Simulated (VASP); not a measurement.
# Ga3Sn (Pm-3m) in VASP: single point with PBEsol

Aim: the single point of Ga3Sn with PBEsol.

All numbers are computed with VASP 6.6.1; they aren't measurements. Logs are shortened: lines on timing, memory, paths and dates and some standing lists are left out, and cuts for length are marked.

## 1. The cell of the first run

The structure is cubic, space group Pm-3m (No. 221). Conventional cell: a = 4.375 Å, b = 4.375 Å, c = 4.375 Å, α = 90.00°, β = 90.00°, γ = 90.00°. Within 4.1 Å of Ga (site symmetry 4/mmm) lie 8 Ga at 3.09 Å and 4 Sn at 3.09 Å. Within 4.1 Å of Sn (site symmetry m-3m) lie 12 Ga at 3.09 Å.

## 2. Single point, PBEsol

Input file INCAR:

```
PREC = Accurate
ENCUT = 500
EDIFF = 1E-6
ISMEAR = -1
SIGMA = 0.1
LREAL = F
LASPH = T
NELM = 120
ALGO = Normal
ISIF = 2
LWAVE = F
LCHARG = T
GGA = PS
LELF = T
LVHAR = T
NBANDS = 34
GGA_COMPAT = F
```

Input file KPOINTS:

```
Automatic mesh
0
Gamma
  5 5 5
```

Input file POSCAR:

```
Ga3Sn
1.0
    4.3752430000      0.0000000000      0.0000000000
    0.0000000000      4.3752430000      0.0000000000
    0.0000000000      0.0000000000      4.3752430000
Ga Sn
3 1
Direct
    0.0000000000      0.5000000000      0.5000000000
    0.5000000000      0.0000000000      0.5000000000
    0.5000000000      0.5000000000      0.0000000000
    0.0000000000      0.0000000000      0.0000000000
```

Potentials or basis: VASP PAW PBE potentials, release 64 (Ga_d, Sn_d).

Launch:

```sh
cat potpaw_PBE.64/Ga_d/POTCAR potpaw_PBE.64/Sn_d/POTCAR > POTCAR
mpirun -np 1 vasp_std > vasp.out
```

OUTCAR:

```text
PREC = Accurate
   ENCUT = 500
   EDIFF = 1E-6
   ISMEAR = -1
   LREAL = F
   LASPH = T
   NELM = 120
   ISIF = 2
   GGA = PS

 ion  position               nearest neighbor table
   1  0.000  0.500  0.500-   4 3.09   4 3.09   4 3.09   4 3.09
   2  0.500  0.000  0.500-   4 3.09   4 3.09   4 3.09   4 3.09
   3  0.500  0.500  0.000-   4 3.09   4 3.09   4 3.09   4 3.09
   4  0.000  0.000  0.000-   1 3.09   2 3.09   3 3.09   1 3.09   2 3.09   1 3.09   3 3.09   1 3.09
                             2 3.09   3 3.09   2 3.09   3 3.09

  LATTYP: Found a simple cubic cell.
 ALAT       =     4.3752430000

  Lattice vectors:

 A1 = (   4.3752430000,   0.0000000000,   0.0000000000)
 A2 = (   0.0000000000,   4.3752430000,   0.0000000000)
 A3 = (   0.0000000000,   0.0000000000,   4.3752430000)

Analysis of symmetry for initial positions (statically):
=====================================================================
 Subroutine PRICEL returns:
 Original cell was already a primitive cell.

 Routine SETGRP: Setting up the symmetry group for a
 simple cubic supercell.

 Subroutine GETGRP returns: Found 48 space group operations
 (whereof 48 operations were pure point group operations)
 out of a pool of 48 trial point group operations.

The static configuration has the point symmetry O_h .

Analysis of symmetry for dynamics (positions and initial velocities):
=====================================================================
 Subroutine PRICEL returns:
 Original cell was already a primitive cell.

 Routine SETGRP: Setting up the symmetry group for a
 simple cubic supercell.

 Subroutine GETGRP returns: Found 48 space group operations
 (whereof 48 operations were pure point group operations)
 out of a pool of 48 trial point group operations.

The dynamic configuration has the point symmetry O_h .

 Subroutine INISYM returns: Found 48 space group operations
 (whereof 48 operations are pure point group operations),
 and found     1 'primitive' translations

----------------------------------------------------------------------------------------

                                     Primitive cell

  volume of cell :      83.7542

  direct lattice vectors                    reciprocal lattice vectors
     4.375243000  0.000000000  0.000000000     0.228558734  0.000000000  0.000000000
     0.000000000  4.375243000  0.000000000     0.000000000  0.228558734  0.000000000
     0.000000000  0.000000000  4.375243000     0.000000000  0.000000000  0.228558734

  length of vectors
     4.375243000  4.375243000  4.375243000     0.228558734  0.228558734  0.228558734

  position of ions in fractional coordinates (direct lattice)
     0.000000000  0.500000000  0.500000000
     0.500000000  0.000000000  0.500000000
     0.500000000  0.500000000  0.000000000
     0.000000000  0.000000000  0.000000000

  ion indices of the primitive-cell ions
   primitive index   ion index
                 1           1
                 2           2
                 3           3
                 4           4

----------------------------------------------------------------------------------------

 KPOINTS: Automatic mesh

Automatic generation of k-mesh.
 Grid dimensions read from file:
 generate k-points for:    5    5    5

 Generating k-lattice:

  Cartesian coordinates                     Fractional coordinates (reciprocal lattice)
     0.045711747  0.000000000  0.000000000     0.200000000  0.000000000  0.000000000
     0.000000000  0.045711747  0.000000000     0.000000000  0.200000000  0.000000000
     0.000000000  0.000000000  0.045711747     0.000000000  0.000000000  0.200000000

  Length of vectors
     0.045711747  0.045711747  0.045711747

  Shift w.r.t. Gamma in fractional coordinates (k-lattice)
     0.000000000  0.000000000  0.000000000

 Subroutine IBZKPT returns following result:
 ===========================================

 Found     10 irreducible k-points:

 Following reciprocal coordinates:
            Coordinates               Weight
  0.000000  0.000000  0.000000      1.000000
  0.200000  0.000000  0.000000      6.000000
  0.400000  0.000000  0.000000      6.000000
  0.200000  0.200000  0.000000     12.000000
  0.400000  0.200000  0.000000     24.000000
  0.400000  0.400000  0.000000     12.000000
  0.200000  0.200000  0.200000      8.000000
  0.400000  0.200000  0.200000     24.000000
  0.400000  0.400000  0.200000     24.000000
  0.400000  0.400000  0.400000      8.000000
   k-points           NKPTS =     10   k-points in BZ     NKDIM =     10   number of bands    NBANDS=     34
   number of dos      NEDOS =    301   number of ions     NIONS =      4
   total plane-waves  NPLWV =  32768
   dimension x,y,z NGX =    32 NGY =   32 NGZ =   32
   dimension x,y,z NGXF=    64 NGYF=   64 NGZF=   64
   ions per type =               3   1
   NGX,Y,Z   is equivalent  to a cutoff of  12.16, 12.16, 12.16 a.u.
   NGXF,Y,Z  is equivalent  to a cutoff of  24.32, 24.32, 24.32 a.u.
 SYSTEM =  unknown system
   PREC   = accura    normal or accurate (medium, high low for compatibility)
   ISTART =      0    job   : 0-new  1-cont  2-samecut
   ICHARG =      2    charge: 1-file 2-atom 10-const
   ISPIN  =      1    spin polarized calculation?
   LNONCOLLINEAR =      F non collinear calculations
   LSORBIT =      F    spin-orbit coupling
   LASPH  =      T    aspherical Exc in radial PAW
   ENCUT  =  500.0 eV  36.75 Ry    6.06 a.u.   7.98  7.98  7.98*2*pi/ulx,y,z
   NELM   =    120;   NELMIN=  2; NELMDL= -5     # of ELM steps
   EDIFF  = 0.1E-05   stopping-criterion for ELM
   LREAL  =      F    real-space projection
[... 7 lines left out ...]
   TEBEG  =    0.0;   TEEND  =   0.0 temperature during run
   PSTRESS=    0.0 pullay stress
   NELECT =      53.0000    total number of electrons
   NUPDOWN=      -1.0000    fix difference up-down
   EMIN   =  10.00;   EMAX   =-10.00  energy-range for DOS
   EFERMI =   0.00;   METHOD = LEGACY
   ISMEAR =    -1;   SIGMA  =   0.10  broadening in eV -4-tet -1-fermi 0-gaus
   EFERMI_NEDOS =   21; number of points for ismear=-14 and -15
   IALGO  =     38    algorithm
   IMIX   =      4    mixing-type and parameters
     AMIX     =   0.40;   BMIX     =  1.00
     AMIX_MAG =   1.60;   BMIX_MAG =  1.00
  volume/ion in A,a.u.               =      20.94       141.30
  Fermi-wavevector in a.u.,A,eV,Ry     =   1.405501  2.656012 26.877413  1.975434
  Thomas-Fermi vector in A             =   2.527956
   LORBIT       =      0    0 simple, 1 ext, 2 COOP (PROOUT), +10 PAW based schemes
   GGA     = PS    functional components
   LHFCALC =     F    Hartree Fock is set to
   AEXX    =    0.0000 exact exchange contribution
   IVDW    =     0    specifies the selected vdW correction
   LEPSILON=     F    determine dielectric tensor
   LRPA    =     F    only Hartree local field effects (RPA)
 non-spin polarized calculation
  energy-cutoff  :      500.00
  volume of cell :       83.75
 maximum number of plane-waves:      2146
 NGX is ok and might be reduce to    32
   NGX = 15   NGY = 15   NGZ = 15

 number of electron      53.0000056 magnetization

 Free energy of the ion-electron system (eV)
  ---------------------------------------------------
  ext. energy  EPLUGINS =         0.00000000
  ---------------------------------------------------
  free energy    TOTEN  =       -14.03922381 eV

  energy without entropy =      -13.95639209  energy(sigma->0) =      -13.99780795

 E-fermi :   6.3354     XC(G=0): -10.9449

 val. band max:        6.2988266104   @ k =   0.2000   0.2000   0.0000
 cond. band min:       6.4840409182   @ k =   0.4000   0.4000   0.2000
 fundamental gap:      0.1852143078
 Fermi energy:         6.3353525877

 k-point     1 :       0.0000    0.0000    0.0000
  band No.  band energies     occupation
      1     -15.0744      2.00000
      2     -15.0744      2.00000
      3     -15.0685      2.00000
      4     -15.0685      2.00000
      5     -15.0685      2.00000
      6      -8.6777      2.00000
[... 26 lines left out ...]
     33      10.3195      0.00000
     34      13.6040      0.00000

 k-point     2 :       0.2000    0.0000    0.0000
  band No.  band energies     occupation
      1     -15.0737      2.00000
      2     -15.0695      2.00000
      3     -15.0692      2.00000
      4     -15.0692      2.00000
      5     -15.0683      2.00000
      6      -8.6619      2.00000
[... 26 lines left out ...]
     33      10.6639      0.00000
     34      14.1168      0.00000

 k-point     3 :       0.4000    0.0000    0.0000
  band No.  band energies     occupation
      1     -15.0726      2.00000
      2     -15.0703      2.00000
      3     -15.0703      2.00000
      4     -15.0680      2.00000
      5     -15.0617      2.00000
      6      -8.6545      2.00000
[... 26 lines left out ...]
     33      11.7094      0.00000
     34      13.4251      0.00000

 k-point     4 :       0.2000    0.2000    0.0000
  band No.  band energies     occupation
      1     -15.0715      2.00000
      2     -15.0701      2.00000
      3     -15.0690      2.00000
      4     -15.0689      2.00000
      5     -15.0668      2.00000
      6      -8.6490      2.00000
[... 26 lines left out ...]
     33      10.9984      0.00000
     34      13.3605      0.00000

 k-point     5 :       0.4000    0.2000    0.0000
  band No.  band energies     occupation
      1     -15.0726      2.00000
      2     -15.0701      2.00000
      3     -15.0696      2.00000
      4     -15.0687      2.00000
      5     -15.0597      2.00000
      6      -8.6359      2.00000
[... 26 lines left out ...]
     33      11.1637      0.00000
     34      11.6785      0.00000

 k-point     6 :       0.4000    0.4000    0.0000
  band No.  band energies     occupation
      1     -15.0763      2.00000
      2     -15.0699      2.00000
      3     -15.0699      2.00000
      4     -15.0668      2.00000
      5     -15.0545      2.00000
      6      -8.6062      2.00000
[... 26 lines left out ...]
     33      12.5298      0.00000
     34      12.5829      0.00000

 k-point     7 :       0.2000    0.2000    0.2000
  band No.  band energies     occupation
      1     -15.0705      2.00000
      2     -15.0705      2.00000
      3     -15.0702      2.00000
      4     -15.0663      2.00000
      5     -15.0663      2.00000
      6      -8.6503      2.00000
[... 26 lines left out ...]
     33      11.3588      0.00000
     34      11.3588      0.00000

 k-point     8 :       0.4000    0.2000    0.2000
  band No.  band energies     occupation
      1     -15.0725      2.00000
      2     -15.0724      2.00000
      3     -15.0701      2.00000
      4     -15.0658      2.00000
      5     -15.0587      2.00000
      6      -8.6330      2.00000
[... 26 lines left out ...]
     33      11.5548      0.00000
     34      12.3429      0.00000

 k-point     9 :       0.4000    0.4000    0.2000
  band No.  band energies     occupation
      1     -15.0762      2.00000
      2     -15.0722      2.00000
      3     -15.0722      2.00000
      4     -15.0623      2.00000
      5     -15.0547      2.00000
      6      -8.6268      2.00000
[... 26 lines left out ...]
     33      12.8485      0.00000
     34      12.8808      0.00000

 k-point    10 :       0.4000    0.4000    0.4000
  band No.  band energies     occupation
      1     -15.0760      2.00000
      2     -15.0760      2.00000
      3     -15.0760      2.00000
      4     -15.0550      2.00000
      5     -15.0550      2.00000
      6      -8.6561      2.00000
[... 26 lines left out ...]
     33      14.0844      0.00000
     34      14.0845      0.00000

------------------------ aborting loop because EDIFF is reached ----------------------------------------

  FORCE on cell =-STRESS in cart. coord.  units (eV):
  Direction    XX          YY          ZZ          XY          YZ          ZX
  --------------------------------------------------------------------------------------
  -------------------------------------------------------------------------------------
  Total       -0.9270251     -0.9270251     -0.9270251      0.0000000     -0.0000000      0.0000000
  in kB      -17.7335434    -17.7335434    -17.7335434      0.0000000     -0.0000000      0.0000000
  external PRESSURE =     -17.7335434 kB  Pullay stress =       0.0000000 kB

 VOLUME and BASIS-vectors are now :
 -----------------------------------------------------------------------------
  energy-cutoff  :      500.00
  volume of cell :       83.75
      direct lattice vectors                 reciprocal lattice vectors
     4.375243000  0.000000000  0.000000000     0.228558734  0.000000000  0.000000000
     0.000000000  4.375243000  0.000000000     0.000000000  0.228558734  0.000000000
     0.000000000  0.000000000  4.375243000     0.000000000  0.000000000  0.228558734

 POSITION                                       TOTAL-FORCE (eV/Angst)
 -----------------------------------------------------------------------------------
      0.00000      2.18762      2.18762         0.000000      0.000000      0.000000
      2.18762      0.00000      2.18762         0.000000      0.000000      0.000000
      2.18762      2.18762      0.00000         0.000000      0.000000      0.000000
      0.00000      0.00000      0.00000         0.000000      0.000000      0.000000
 -----------------------------------------------------------------------------------
    total drift:                                0.000000     -0.000000     -0.000000

  FREE ENERGIE OF THE ION-ELECTRON SYSTEM (eV)
  ---------------------------------------------------
  free  energy   TOTEN  =       -14.0392238115 eV

  energy  without entropy=      -13.9563920905  energy(sigma->0) =      -13.99780795
```

Run time: 26 s. Hardware: 1 thread of Intel Xeon (Emerald Rapids), shared host; peak memory 0.18 GiB.

What came out:

```
Free energy            : -14.0392 eV
Pressure               : -1.8 GPa
Band gap on the k mesh : zero (an odd number of electrons rules out a gap without spin polarisation)
```

Levels at points of the mesh, in eV from the Fermi level:
```
           k point  band 24  band 25  band 26  band 27  band 28  band 29
(0.00, 0.00, 0.00)    -2.99    -2.99    -2.93    -2.93     3.96     3.96
```

Caveat: the PAW data sets were made with another functional, which shifts forces and pressure a little; spin-orbit coupling is left out, which moves the levels of the heavy elements.

The gap in the log of VASP goes by the Fermi energy; the results here count the filled bands.